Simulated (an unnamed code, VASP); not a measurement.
# PbS (Galena): VASP beside the unnamed code

Wanted: the spread between two codes on one cell, functional and k mesh. The structure shown is the end of the unnamed-code relaxation below.

Calculated with the unnamed code; plane waves, with VASP 6.6.1 beside it; HSE06.

## 1. The starting structure

Symmetry: Fm-3m, No. 225, cubic system. The conventional cell has a = 5.969 Å, b = 5.969 Å, c = 5.969 Å, α = 90.00°, β = 90.00°, γ = 90.00°. Pb has 6 S at 2.98 Å nearest. S has 6 Pb at 2.98 Å nearest. Farther neighbours and most contacts between anions are not listed.

## 2. The unnamed code: relaxation, HSE06

The unnamed code runs on its default PAW (the set named soft_2) files.

This run makes the geometry at which the two programs are then compared.

The input, input.yaml:

```yaml
crystal:
  lattice:
    - [0.0, 2.96485, 2.96485]
    - [2.96485, 0.0, 2.96485]
    - [2.96485, 2.96485, 0.0]
  atoms:
    - { symbol: Pb, position: [0.0, 0.0, 0.0] }
    - { symbol: S, position: [0.5, 0.5, 0.5] }
kpoints:
  mp_grid: { grid: [6, 6, 6] }
hamiltonian:
  xc: hse06
scf:
  occupations: { method: gaussian, width: 0.01 }
output:
  forces: true
  stress: true
  eigenvalues: true
  write_density: true
  write_potential: true
  elf: true
  volumetric_format: npy
relax:
  adjacent_minimum: "off"
  f_tol: 0.005
  max_steps: 15
  cell: { stress_tol: 0.03 }
```

Command:

```console
$ dft run input.yaml --threads 4 --pin off --max-ram 8192MiB --backend cpu --events-out ev --progress --plain --runs-dir out
```

Numbers of over 12 decimals in the logs are rounded to 6 here.

Output:

```text
Engine: dft, aarch64-unknown-linux-gnu
Pseudopotentials: kind: paw
Pseudopotential: Pb, paw, valence charge 14, recommended cutoff 420 eV (normal), Pb.paw
Pseudopotential: S, paw, valence charge 6, recommended cutoff 420 eV (normal), S.paw
Functional definition: HSE06
  parameter a = 0.25
  parameter omega = 0.11/bohr
  exchange = pbe_x - a*pbe_x_sr(omega) + a*exact_x_sr(omega)
  correlation = pbe_c
Crystal: 2 atoms, lattice volume = 52.124 Å³
Basis set: ecut = 420 eV, 965 PW (Γ), exchange–correlation on 60×60×60 points (8 copies of the dense FFT grid, shifted against one another)
Bands: 14, of which v1, the nominal top of the filled ones, is band 10 counted from 1 (9 counted from 0)
Symmetry: 48 space group operations
Space group: Fm-3m (ITA 225), of the structure as read, at distance tolerance 3.7e-5 Å
k-points: 16 of 216
Non-local potential: Pb, projectors of the file, l = 0: 2, l = 1: 2, l = 2: 2, l = 3: 2
Non-local potential: S, projectors of the file, l = 0: 2, l = 1: 2, l = 2: 2
PAW form: soft (Blöchl's): semilocal exchange-correlation on the pseudo side does not see the compensation charge
PAW frozen core: Pb, regenerated for the run's functional, and the local potential with it (the file was generated under x = pbe(κ = 0.804, μ = 0.219515), c = pbe(β = 0.066725))
PAW frozen core: S, regenerated for the run's functional, and the local potential with it (the file was generated under x = pbe(κ = 0.804, μ = 0.219515), c = pbe(β = 0.066725))
PAW one-centre angular grid: Pb, 590 points (default); XC on 64 Gauss nodes
PAW one-centre angular grid: S, 110 points (default); XC on 64 Gauss nodes
Initial density: superposition of atomic densities (neutral atoms: chi_scale 0, normalization atom), corrected by the library's trained network
Initial wavefunctions: pseudopotential atomic-orbital guess
Functional: x = pbe(κ = 0.804, μ = 0.219515), c = pbe(β = 0.066725), warm-up for x = pbe(κ = 0.804, μ = 0.219515) + 0.25 (exact − pbe) at short range (hse, ω = 0.207870 Å⁻¹), c = pbe(β = 0.066725); HSE06 as pw.x's `hse` composes it (authors' and Libxc's form: `xc: wpbeh`)
SCF iter   1: F=—  HF=-12809.557702 eV  |F-HF|=—  |Δ(HF+E_count)|=         —  Δρ=8.11e-4  dr2=2.12e-4  ethr=1.77e-3  ⟨swp⟩=10.2  Hψ=1021  notcnv=0
preconditioner: auto → none  [insulator: Δε(μ)=0.355 eV  Ē_g=15.490 eV  σ=0.010 eV  W_gap=1.00  n_scr=14 (ndim 8)  ℏωp=23.0 eV  f_vac=0.000  D(μ)=0.00/eV (n_scr^D=0)]
SCF iter   2: F=—  HF=-12809.558070 eV  |F-HF|=—  |Δ(HF+E_count)|=   3.68e-4  Δρ=3.32e-4  dr2=3.58e-5  ethr=1.06e-6  ⟨swp⟩=5.2  Hψ=853  notcnv=0  defer=10
SCF iter   3: F=-12809.558111 eV  HF=-12809.558107 eV  |F-HF|=3.50e-6  |Δ(HF+E_count)|=   3.69e-5  Δρ=1.13e-4  dr2=5.84e-6  ethr=1.79e-7  ⟨swp⟩=3.2  Hψ=436  notcnv=0  defer=8
SCF 1 stopped early in 3 iterations: F = -12809.558111 eV  dr2 = 5.84e-6
  greatest PAW one-centre occupation: 0.981 electrons in one spin orbital (limit 2), on the Pb atom at site 0 (counted from 0), in its partial waves of l = 2
Initial density: handed on by an earlier stage of this run
Initial wavefunctions: those handed on with the density
Functional: x = pbe(κ = 0.804, μ = 0.219515) + 0.25 (exact − pbe) at short range (hse, ω = 0.207870 Å⁻¹), c = pbe(β = 0.066725); HSE06 as pw.x's `hse` composes it (authors' and Libxc's form: `xc: wpbeh`)
Exchange kernel: α = 0.2500, screened, ω = 0.2079 Å⁻¹, Wigner–Seitz truncation, v(0) = 1046.7868 eV·Å³, q-mesh 6×6×6, nearest image of the exchange supercell L = 25.16 Å, pair-density grid 18×18×18, without the augmentation charges, whose exchange is taken in its separable form by FFT convolution over the k-point mesh (sized by the pseudopotential files, 24×24×24 at the most), smooth part of the exact exchange by density-matrix convolution
Frozen-core exchange: fock
SCF iter   1: F=—  HF=-12813.686617 eV  |F-HF|=—  |Δ(HF+E_count)|=         —  Δρ=5.74e-3  dr2=1.42e-2  ethr=2.92e-7  ⟨swp⟩=8.6  Hψ=1266  notcnv=0
preconditioner: auto → none  [insulator: Δε(μ)=0.770 eV  Ē_g=17.378 eV  σ=0.010 eV  W_gap=1.00  n_scr=14 (ndim 8)  ℏωp=23.0 eV  f_vac=0.000  D(μ)=0.00/eV (n_scr^D=0)]
SCF iter   2: F=—  HF=-12813.681988 eV  |F-HF|=—  |Δ(HF+E_count)|=   4.63e-3  Δρ=1.95e-3  dr2=1.95e-3  ethr=2.92e-7  ⟨swp⟩=4.5  Hψ=859  notcnv=0
SCF iter   3: F=—  HF=-12813.686484 eV  |F-HF|=—  |Δ(HF+E_count)|=   4.50e-3  Δρ=1.04e-3  dr2=8.07e-4  ethr=2.92e-7  ⟨swp⟩=4.3  Hψ=789  notcnv=0
SCF iter   4: F=—  HF=-12813.686237 eV  |F-HF|=—  |Δ(HF+E_count)|=   2.46e-4  Δρ=1.98e-4  dr2=3.35e-5  ethr=2.92e-7  ⟨swp⟩=4.0  Hψ=712  notcnv=0
SCF iter   5: F=—  HF=-12813.686283 eV  |F-HF|=—  |Δ(HF+E_count)|=   4.56e-5  Δρ=1.16e-4  dr2=1.18e-5  ethr=1.25e-7  ⟨swp⟩=3.7  Hψ=457  notcnv=0
iter 6 solved again at ethr=1.18e-9 eV; its pass at ethr=5.13e-8 eV (dr2=2.35e-7 eV) is discarded
[...]
SCF iter   2: F=—  HF=-12813.689687 eV  |F-HF|=—  |Δ(HF+E_count)|=   1.40e-6  Δρ=1.37e-5  dr2=7.74e-8  ethr=3.03e-8  ⟨swp⟩=4.0  Hψ=533  notcnv=0
[...]
SCF 9 stopped early in 6 iterations: F = -12813.689687 eV  dr2 = 6.31e-11
hybrid outer 2: dexx = +3.896e-7 eV, tail = 1.65e-8 eV, Δε = 3.32e-3 eV (about 8.28e-5 eV left of the loop's levels)
[...]
Exchange kernel: α = 0.2500, screened, ω = 0.2079 Å⁻¹, Wigner–Seitz truncation, v(0) = 1046.8014 eV·Å³, q-mesh 6×6×6, nearest image of the exchange supercell L = 25.32 Å, pair-density grid 18×18×18, without the augmentation charges, whose exchange is taken in its separable form by FFT convolution over the k-point mesh (sized by the pseudopotential files, 24×24×24 at the most), smooth part of the exact exchange by density-matrix convolution
Frozen-core exchange: fock
iter 1 solved again at ethr=5.38e-11 eV; its pass at ethr=1.00e-1 eV (dr2=1.08e-8 eV) is discarded
SCF iter   1: F=—  HF=-12813.689779 eV  |F-HF|=—  |Δ(HF+E_count)|=         —  Δρ=2.88e-5  dr2=5.66e-8  ethr=5.38e-11  ⟨swp⟩=16.4  Hψ=2103  notcnv=7
preconditioner: auto → none  [insulator: Δε(μ)=1.717 eV  Ē_g=17.843 eV  σ=0.010 eV  W_gap=1.00  n_scr=14 (ndim 8)  ℏωp=22.8 eV  f_vac=0.000  D(μ)=0.00/eV (n_scr^D=0)]
SCF iter   2: F=—  HF=-12813.689781 eV  |F-HF|=—  |Δ(HF+E_count)|=   1.36e-6  Δρ=1.37e-5  dr2=1.43e-8  ethr=5.38e-11  ⟨swp⟩=3.0  Hψ=492  notcnv=0
iter 3 solved again at ethr=2.06e-12 eV; its pass at ethr=4.55e-11 eV (dr2=4.11e-10 eV) is discarded
SCF iter   3: F=—  HF=-12813.689781 eV  |F-HF|=—  |Δ(HF+E_count)|=   4.46e-7  Δρ=2.44e-6  dr2=5.66e-10  ethr=2.06e-12  ⟨swp⟩=3.7  Hψ=886  notcnv=0
SCF iter   4: F=—  HF=-12813.689781 eV  |F-HF|=—  |Δ(HF+E_count)|=   2.26e-8  Δρ=6.41e-7  dr2=1.09e-10  ethr=2.06e-12  ⟨swp⟩=4.9  Hψ=779  notcnv=0  defer=52
SCF iter   5: F=—  HF=-12813.689781 eV  |F-HF|=—  |Δ(HF+E_count)|=  8.73e-11  Δρ=1.55e-7  dr2=1.39e-11  ethr=1.00e-12  ⟨swp⟩=3.9  Hψ=523  notcnv=0
SCF iter   6: F=-12813.689781 eV  HF=-12813.689781 eV  |F-HF|=6.88e-9  |Δ(HF+E_count)|=  3.64e-11  Δρ=4.43e-8  dr2=2.57e-13  ethr=1.00e-12  ⟨swp⟩=2.0  Hψ=384  notcnv=0
SCF 11 converged in 6 iterations: F = -12813.689781 eV  dr2 = 2.57e-13
hybrid outer 1: dexx = +6.683e-8 eV, tail = 1.30e-9 eV
Exchange kernel: α = 0.2500, screened, ω = 0.2079 Å⁻¹, Wigner–Seitz truncation, v(0) = 1046.8014 eV·Å³, q-mesh 6×6×6, nearest image of the exchange supercell L = 25.32 Å, pair-density grid 18×18×18, without the augmentation charges, whose exchange is taken in its separable form by FFT convolution over the k-point mesh (sized by the pseudopotential files, 24×24×24 at the most), smooth part of the exact exchange by density-matrix convolution
Frozen-core exchange: fock
SCF iter   1: F=—  HF=-12813.689781 eV  |F-HF|=—  |Δ(HF+E_count)|=         —  Δρ=2.75e-7  dr2=5.11e-11  ethr=3.25e-11  ⟨swp⟩=12.4  Hψ=924  notcnv=0
SCF iter   2: F=-12813.689781 eV  HF=-12813.689781 eV  |F-HF|=5.82e-11  |Δ(HF+E_count)|=  6.55e-11  Δρ=1.19e-7  dr2=7.06e-13  ethr=1.00e-12  ⟨swp⟩=2.0  Hψ=384  notcnv=0
SCF 12 converged in 2 iterations: F = -12813.689781 eV  dr2 = 7.06e-13
  Residual-converged pass: ⟨swp⟩=4.9  Hψ=744  notcnv=0  max |occ|·‖R‖ = 9.7e-9 eV (tolerance 1.0e-8 eV)  dr2=5.74e-13  dr2_onsite=6.04e-14  max |Δocc| = 0.0e0
hybrid outer 2: dexx = +5.443e-12 eV, tail = 1.74e-12 eV, Δε = 8.61e-6 eV (about 4.67e-7 eV left of the loop's levels)
relax step   4: F+E_penalty+E_count = -12813.68978110 eV  Δ(F+E_penalty+E_count) = -9.397e-5 eV  max|allowed force component| = 1.857e-30 eV/Å  Δτ_max = 0.0000 Å  P = -0.022 GPa  Ω = 53.164 Å³  stress off target by 2.19e-2 GPa  SCF on the basis re-selected at this cell (its energy is not comparable with the rows above)  (8 SCF iters)
basis re-selected at this cell: Δ(F+E_penalty+E_count) = -9.397e-5 eV, ΔP = -0.000 GPa vs the last step (what re-selecting the basis moved, of the pressure what is left beyond the Pulay correction that the steps carried, after the strain that the cell walked since its last selection, with what the two solves' SCF thresholds leave and, on support functions, any second-order correction that the steps lacked; it is no m [...]
hybrid SCF converged: 2 outer / 8 inner (+0 warm-up), last move |dexx| = 5.44e-12 eV, tail = 1.74e-12 eV
Stability not checked: this state was not tested for a lower state beside it, because the functional holds exact exchange (a hybrid, or Hartree-Fock), whose exchange loop this test does not read (fock_operator; see scf.lower_state_search)
Free energy (F): -12813.689781 eV
Frozen-core exchange: fock
Harris-Foulkes:  -12813.689781 eV  (|F-HF|=5.82e-11)
Internal energy: -12813.689781 eV  (E = F + TS)
E sigma→0 (E₀):  -12813.689781 eV
Fermi energy:    8.287975 eV
--- Per-component energies (eV) ---
  E_band       = -89.845714
  E_kinetic    = 392.253395
  E_local      = -1234.960096  (includes V_loc(G=0)·N_el)
  E_nonlocal   = 378.380215
  E_hartree    = 481.146479
  E_xc         = -254.027403
  E_vxc        = -176.345263  (∫ρ·V_xc dr)
  E_exx        = -42.505712  (= α·E_x^exact, valence–valence)
  E_paw        = -11030.334953  (= ΣΔE_a)
  E_vpaw       = -326.455545  (= ΣTr[D̂ρ^β])
  E_aug_tail   = 0.000049  (compensation charges beyond the density's cutoff)
  E_ewald      = -1503.879318
  E_core_change = 0.237563  (= ΣΔE_core)
  E_smearing   = -0.000000  (= −TS)
  E_closure    = -0.000000  (closes the sum)
  Σ components = -12813.689781   (vs F -12813.689781, Δ=0.00e0)
--- Forces (eV/Å), atoms counted from 1 ---
  atom   1  Pb    -0.00000000     0.00000000     0.00000000
  atom   2  S      0.00000000    -0.00000000    -0.00000000
  max |Σ_I F_I| component: 3.12e-30 eV/Å
--- Stress (GPa, compression-positive) ---
       -0.021925       0.000000      -0.000000
       -0.000000      -0.021925       0.000000
       -0.000000       0.000000      -0.021925
  P = ⅓ Tr σ = -0.0219 GPa (-0.219 kbar)
--- Band table (eV; the first three rows and the last of 16) ---
  k-point 0: bands = [... 6 lower, 1.4281, 5.4179, 5.4179, 5.4179, 13.8526, 13.8526, 13.8526, 15.3301]
  k-point 1: bands = [... 6 lower, 0.5690, 5.4953, 5.4953, 6.0776, 11.9184, 12.5643, 12.5643, 15.2545]
  k-point 2: bands = [... 6 lower, -0.9108, 5.6892, 5.6892, 7.1230, 9.8285, 11.0143, 11.0143, 15.9711]
  k-point 15: bands = [... 6 lower, -0.4663, 2.5808, 3.5028, 5.8736, 11.6473, 12.8018, 13.7533, 15.5486]
--- Relaxed structure (3 steps of the walk, 3 accepted, 1 SCFs on fresh bases) ---
  F+E_penalty+E_count = -12813.68978110 eV   max|allowed force component| = 1.857e-30 eV/Å   (the final SCF, on the basis selected at the relaxed cell)
  cell:  # Å, volume = 53.1641 Å³
    - [0, 2.984439, 2.984439]
    - [2.984439, 0, 2.984439]
    - [2.984439, 2.984439, 0]
  atoms:
    - { symbol: Pb, position: [0, 0, 0] }
    - { symbol: S, position: [0.5, 0.5, 0.5] }
```

Elapsed: 37 s, on 4 threads of Arm Neoverse V2, shared host; peak memory 1.5 GiB.

[end of part 1 of 2]

[Lines on the potential files, build, host, timing and source positions are cut from VASP's logs without a mark.]

[Logs are printed without paths, hosts, clocks, repeated set-up lines and the standing remarks that a program may print on its own settings, such as how far it seeks lower states.]

[Hosts, paths, dates, database ids (printed as entryN), source tags and the programs' standing remarks are cut or masked in the printed files.]

[VASP runs that did not converge can be left out without a line of their own.]
